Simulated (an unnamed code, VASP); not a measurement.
# Cross-check of NiO between VASP and the unnamed code, part 3 of 3

Aim: how closely do two programs agree when they are given the same cell, functional and k mesh? The cell is taken from a series of runs on this material, whose earlier steps may have relaxed, scaled, displaced or heated it; both programs get it as it stands.

VASP 6.6.1 and the unnamed code.

So far: The starting structure; the unnamed code: single point, LDA, DFT+U, pair 1; VASP: single point, LDA, DFT+U, pair 1; Comparison; Other set-ups; the unnamed code: single point, LDA, DFT+U, pair 2.

### 7. VASP: single point, LDA, DFT+U, pair 2

Level of this step: LDA, DFT+U (Ni d 8.4 eV), spin-polarised from a ferromagnetic start; plane waves and PAW (Ni, O) (VASP).

The same cell, functional (in two slightly different forms), mesh and smearing now go to VASP, with its own data sets.

INCAR

```
SYSTEM = NiO
PREC = Accurate
ENCUT = 520
EDIFF = 1E-06
NELM = 200
ISMEAR = -1
SIGMA = 0.05
LREAL = .FALSE.
ALGO = Normal
GGA = PW92
NBANDS = 37
ISPIN = 2
MAGMOM = 1.73 1.73 1.73 0.19 0.19 0.19
LDAU = .TRUE.
LDAUTYPE = 2
LDAUL = 2 -1
LDAUU = 8.4 0
LDAUJ = 0 0
LDAUPRINT = 1
LASPH = .TRUE.
LMAXMIX = 4
LORBIT = 11
LWAVE = .FALSE.
LCHARG = .FALSE.
ISIF = 2
GGA_COMPAT = .FALSE.
KPAR = 2
```

POSCAR

```
NiO
1.0
    0.0000000000      2.0859016410      2.0859016410
   -2.0859016410      0.0000000000     -2.0859016410
   -4.1718032820     -4.1718032820      4.1718032820
Ni O
3 3
Direct
    1.0000000000      0.0000000000      1.0000000000
    0.3333333333      0.6666666667      0.6666666667
    0.6666666667      0.3333333333      0.3333333333
    0.6666666667      0.3333333333      0.8333333333
    1.0000000000      0.0000000000      0.5000000000
    0.3333333333      0.6666666667      0.1666666667
```

KPOINTS

```
Automatic mesh
0
Gamma
9 9 3
0 0 0
```

The projector-augmented-wave data sets are Ni and O (LDA family, release 64).

Launch:

```console
mpirun -np 2 vasp_std
```

Numbers of over 12 decimals in the logs are rounded to 6 here.

Log:

```text
[banner, memory and clock lines left out]
running    2 mpi-ranks, on    1 nodes
[...]
[... a notice as in an earlier step ...]

 LDA part: xc-table for (Slater(with rela. corr.)+PW92), standard interpolation
 POSCAR, INCAR and KPOINTS ok, starting setup
[...]
entering main loop
       N       E                     dE             d eps       ncg     rms          rms(c)
DAV:   1     0.447904599198E+03    0.44790E+03   -0.22025E+04  4700   0.174E+03
DAV:   2     0.311434628268E+02   -0.41676E+03   -0.37839E+03  4625   0.396E+02
DAV:   3    -0.285510985848E+02   -0.59695E+02   -0.56957E+02  5111   0.159E+02
DAV:   4    -0.303886723146E+02   -0.18376E+01   -0.18276E+01  4977   0.298E+01
[...]
DAV:  15    -0.341828983628E+02   -0.95580E-07   -0.34050E-05  5599   0.519E-02    0.128E-02
DAV:  16    -0.341829006966E+02   -0.23339E-05   -0.28345E-06  4352   0.239E-02    0.903E-03
DAV:  17    -0.341829015451E+02   -0.84846E-06   -0.57042E-07  3136   0.152E-02
   1 F= -.34182902E+02 E0= -.34182902E+02  d E =-.551233E-10  mag=     6.0000
```

OUTCAR, selected parts (step 7):

```text
  Total       -6.6422165     -6.6422165     -6.6422165      0.0014457     -0.0014457     -0.0014457
  in kB     -195.4298434   -195.4298434   -195.4298434      0.0425364     -0.0425364     -0.0425364
  external PRESSURE =    -195.4298434 kB  Pullay stress =       0.0000000 kB

 POSITION                                       TOTAL-FORCE (eV/Angst)
 -----------------------------------------------------------------------------------
      0.00000      0.00000      0.00000         0.000000      0.000000      0.000000
     -4.17180     -2.08590      2.08590         0.000000      0.000000      0.000000
     -2.08590      0.00000      2.08590         0.000000      0.000000      0.000000
     -4.17180     -2.08590      4.17180        -0.000000     -0.000000     -0.000000
     -2.08590     -2.08590      2.08590        -0.000000     -0.000000      0.000000
     -2.08590     -0.00000      0.00000         0.000000      0.000000     -0.000000
 -----------------------------------------------------------------------------------
    total drift:                               -0.000000      0.000000     -0.000000

  FREE ENERGIE OF THE ION-ELECTRON SYSTEM (eV)
  ---------------------------------------------------
  free  energy   TOTEN  =       -34.1829015451 eV

  energy  without entropy=      -34.1829015450  energy(sigma->0) =      -34.18290155

 magnetization (x)
# of ion       s       p       d       tot
------------------------------------------
    1        0.010   0.013   1.839   1.862
    2        0.010   0.013   1.839   1.862
    3        0.010   0.013   1.839   1.862
    4        0.014   0.134   0.000   0.148
    5        0.014   0.134   0.000   0.148
    6        0.014   0.134   0.000   0.148
--------------------------------------------------
tot          0.071   0.440   5.518   6.029

[... 1 part as in an earlier step ...]

[... 2 further parts left out ...]
[key lines of the parts left out:]
E-fermi :   7.2290
```

The run ends at a pressure of -19.54 GPa.

### 8. Side by side

What differs besides the data sets and the points named for the pairs above, as far as they apply: the data sets hold 72 valence electrons in the unnamed code (on its default PAW (the set named soft_2) files) and 48 in VASP. Total energies have different zeros and are not compared.

The two programs side by side:

```
              quantity  unnamed  VASP  difference
gap on the k mesh (eV)   2.393  3.038      -0.645
     total moment (μB)    6.00   6.00        0.00
    moment on Ni1 (μB)    1.73   1.86       -0.13
    moment on Ni2 (μB)    1.73   1.86       -0.13
    moment on Ni3 (μB)    1.73   1.86       -0.13
     moment on O4 (μB)    0.19   0.15       +0.04
     moment on O5 (μB)    0.19   0.15       +0.04
     moment on O6 (μB)    0.19   0.15       +0.04
```

A gap on the mesh is an upper bound, since the band edges may lie between its points.

### 9. The unnamed code: single point, LDA, DFT+U, pair 3

A single point takes one fixed geometry, so differences don't come from the geometry; what else differs is listed under the comparison.

The cell is taken from a series of runs on this material, whose earlier steps may have relaxed, scaled, displaced or heated it; both programs get it as it stands.

input.yaml

```yaml
crystal:
  lattice:
    - [0.0, 2.085901641, 2.085901641]
    - [-2.085901641, 0.0, -2.085901641]
    - [-4.171803282, -4.171803282, 4.171803282]
  atoms:
    - { symbol: Ni, position: [0.0, 0.0, 0.0], spin: 2.0 }
    - { symbol: Ni, position: [0.333333333, 0.666666667, 0.666666667], spin: 2.0 }
    - { symbol: Ni, position: [0.666666667, 0.333333333, 0.333333333], spin: 2.0 }
    - { symbol: O, position: [0.666666667, 0.333333333, 0.833333333] }
    - { symbol: O, position: [0.0, 0.0, 0.5] }
    - { symbol: O, position: [0.333333333, 0.666666667, 0.166666667] }
magnetization:
  spin_polarized: true
kpoints:
  mp_grid: { grid: [9, 9, 3] }
hamiltonian:
  xc: lda
  hubbard:
    sites:
      - { species: Ni, l: d, u_eff: 12.0 }
      - { site: 0, l: d, u_eff: 12.0, starting_ns: [{ spin: up, occupation_matrix: ni1_major }, { spin: down, occupation_matrix: ni1_minor }] }
      - { site: 1, l: d, u_eff: 12.0, starting_ns: [{ spin: up, occupation_matrix: ni1_major }, { spin: down, occupation_matrix: ni1_minor }] }
      - { site: 2, l: d, u_eff: 12.0, starting_ns: [{ spin: up, occupation_matrix: ni1_major }, { spin: down, occupation_matrix: ni1_minor }] }
    projectors: ortho-atomic
    occupation_matrices:
      ni1_major:
        matrix:
          - [0.998, 0.0, 0.0, 0.0, 0.0]
          - [0.0, 0.999, 0.0, 0.0, 0.0]
          - [0.0, 0.0, 0.999, 0.0, 0.0]
          - [0.0, 0.0, 0.0, 0.998, 0.0]
          - [0.0, 0.0, 0.0, 0.0, 0.999]
      ni1_minor:
        matrix:
          - [0.098, 0.0, 0.0, 0.0, 0.0]
          - [0.0, 0.998, 0.0, 0.0, 0.0]
          - [0.0, 0.0, 0.998, 0.0, 0.0]
          - [0.0, 0.0, 0.0, 0.098, 0.0]
          - [0.0, 0.0, 0.0, 0.0, 0.998]
scf:
  occupations: { method: fermi_dirac, width: 0.05 }
output:
  eigenvalues: true
```

Launch:

```console
dft run input.yaml --threads 4 --pin off --max-ram 8192MiB --backend cpu --events-out ev --progress --plain --runs-dir out
```

Log:

```text
[...]
Crystal: 6 atoms, lattice volume = 54.454 Å³
Basis set: ecut = 420 eV, 1057 PW (Γ)
Bands: 47, of which v1, the nominal top of the filled ones, is band 36 counted from 1 (35 counted from 0)
Symmetry: 36 space group operations
[...]
k-points: 31 of 243
[...]
Starting moments: Σ|m| = 6 μB on 3 of 6 sites
[...]
k-point 1 ↑: bands = [... 32 lower, 11.1048, 12.0831, 12.0831, 12.4971, 12.4971, 13.2483, 13.2483, 16.6747, ... 7 higher]
  k-point 2 ↑: bands = [... 32 lower, 11.2412, 11.9694, 12.0588, 12.0784, 12.4336, 12.7059, 13.1864, 16.6039, ... 7 higher]
  k-point 30 ↓: bands = [... 32 lower, 10.6014, 18.0785, 18.0785, 18.0785, 18.5791, 18.5791, 18.5791, 23.2217, ... 7 higher]
Occupation matrices written to <dir>
[key lines of the parts left out:]
SCF converged after 11 iterations
Magnetization: 6.0000 μB (39.0000 up, 33.0000 down)
Free energy (F): -18974.950306 eV
Fermi energy:    14.585768 eV
```

Wall time 2.5 s (4 threads of Arm Neoverse V2, shared host); peak memory 0.43 GiB.

### 10. VASP: single point, LDA, DFT+U, pair 3

The same cell, functional (in two slightly different forms), mesh and smearing now go to VASP, with its own data sets.

Changes to INCAR since step 7:

```diff
@@ -12,3 +12,3 @@
 ISPIN = 2
-MAGMOM = 1.73 1.73 1.73 0.19 0.19 0.19
+MAGMOM = 1.79 1.79 1.79 0.12 0.12 0.12
 LDAU = .TRUE.
@@ -16,3 +16,3 @@
 LDAUL = 2 -1
-LDAUU = 8.4 0
+LDAUU = 12 0
 LDAUJ = 0 0
```

POSCAR is that of step 7.

KPOINTS is that of step 7.

Launch:

```console
mpirun -np 2 vasp_std
```

Log:

```text
[... set-up lines as in an earlier step ...]
 entering main loop
       N       E                     dE             d eps       ncg     rms          rms(c)
DAV:   1     0.449148138465E+03    0.44915E+03   -0.22234E+04  4700   0.176E+03
DAV:   2     0.377016761397E+02   -0.41145E+03   -0.37399E+03  4625   0.397E+02
DAV:   3    -0.225613821901E+02   -0.60263E+02   -0.57930E+02  5120   0.160E+02
DAV:   4    -0.244835785096E+02   -0.19222E+01   -0.19124E+01  4947   0.314E+01
[...]
DAV:  54    -0.338477420491E+02   -0.20227E-04   -0.61684E-05  5631   0.766E-02    0.228E-02
DAV:  55    -0.338477428700E+02   -0.82093E-06   -0.16214E-05  4814   0.424E-02    0.626E-03
DAV:  56    -0.338477436312E+02   -0.76122E-06   -0.40658E-06  4099   0.289E-02
   1 F= -.33847744E+02 E0= -.33847744E+02  d E =-.213561E-10  mag=     6.0000
```

Parts of OUTCAR (step 10):

```text
  Total      -10.0490671    -10.0490671    -10.0490671      0.0005589     -0.0005589     -0.0005589
  in kB     -295.6675094   -295.6675094   -295.6675094      0.0164455     -0.0164455     -0.0164455
  external PRESSURE =    -295.6675094 kB  Pullay stress =       0.0000000 kB

 POSITION                                       TOTAL-FORCE (eV/Angst)
 -----------------------------------------------------------------------------------
      0.00000      0.00000      0.00000        -0.000000     -0.000000     -0.000000
     -4.17180     -2.08590      2.08590        -0.000000     -0.000000     -0.000000
     -2.08590      0.00000      2.08590        -0.000000     -0.000000     -0.000000
     -4.17180     -2.08590      4.17180        -0.000000     -0.000000      0.000000
     -2.08590     -2.08590      2.08590         0.000000      0.000000     -0.000000
     -2.08590     -0.00000      0.00000         0.000000     -0.000000     -0.000000
 -----------------------------------------------------------------------------------
    total drift:                               -0.000000      0.000000     -0.000000

  FREE ENERGIE OF THE ION-ELECTRON SYSTEM (eV)
  ---------------------------------------------------
  free  energy   TOTEN  =       -33.8477436312 eV

  energy  without entropy=      -33.8477436312  energy(sigma->0) =      -33.84774363

 magnetization (x)
# of ion       s       p       d       tot
------------------------------------------
    1        0.009   0.011   1.990   2.010
    2        0.009   0.011   1.990   2.010
    3        0.009   0.011   1.990   2.010
    4        0.003   0.050   0.000   0.053
    5        0.003   0.050   0.000   0.053
    6        0.003   0.050   0.000   0.053
--------------------------------------------------
tot          0.035   0.184   5.970   6.189

[... 2 parts as in an earlier step ...]

[... 1 further part left out ...]
[key lines of the parts left out:]
E-fermi :   6.6524
```

The run ends at a pressure of -29.57 GPa.

### 11. Side by side

What differs besides the data sets and the points named for the pairs above, as far as they apply: the data sets hold 72 valence electrons in the unnamed code (on its default PAW (the set named soft_2) files) and 48 in VASP. Total energies have different zeros and are not compared.

Both answers:

```
              quantity  unnamed  VASP  difference
gap on the k mesh (eV)   2.510  3.823      -1.313
     total moment (μB)    6.00   6.00        0.00
    moment on Ni1 (μB)    1.79   2.01       -0.22
    moment on Ni2 (μB)    1.79   2.01       -0.22
    moment on Ni3 (μB)    1.79   2.01       -0.22
     moment on O4 (μB)    0.12   0.05       +0.07
     moment on O5 (μB)    0.12   0.05       +0.07
     moment on O6 (μB)    0.12   0.05       +0.07
```

A gap on the mesh is an upper bound, since the band edges may lie between its points.

### 12. Summary of results

```
difference in gap on the k mesh (single point, LDA, DFT+U, pair 1) : -0.38 eV
difference in gap on the k mesh (single point, LDA, DFT+U, pair 2) : -0.65 eV
difference in gap on the k mesh (single point, LDA, DFT+U, pair 3) : -1.3 eV
```

In words: The difference in gap on the k mesh is -1.3 eV (single point, LDA, DFT+U, pair 3). The data sets hold unlike numbers of valence electrons (72 in the unnamed code and 48 in VASP), so part of the differences may come from the potentials. For single point, LDA, DFT+U, pair 1, no further run moves any of the tabulated differences by more than a quarter of its size. What causes the difference of the single point, LDA, DFT+U, pair 2 pair stays open here. What causes the difference of the single point, LDA, DFT+U, pair 3 pair stays open here. Pairs 1 and 2 hold one cell, so they aren't independent. 5 further pairs of this series are not shown here. How closely two codes agree says nothing of how well the functional describes the real material.

[Lines on the potential files, build, host, timing and source positions are cut from VASP's logs without a mark.]

[Logs are printed without paths, hosts, clocks, repeated set-up lines and the standing remarks that a program may print on its own settings, such as how far it seeks lower states.]

[Hosts, paths, dates, database ids (printed as entryN), source tags and the programs' standing remarks are cut or masked in the printed files.]

[VASP runs that did not converge can be left out without a line of their own.]
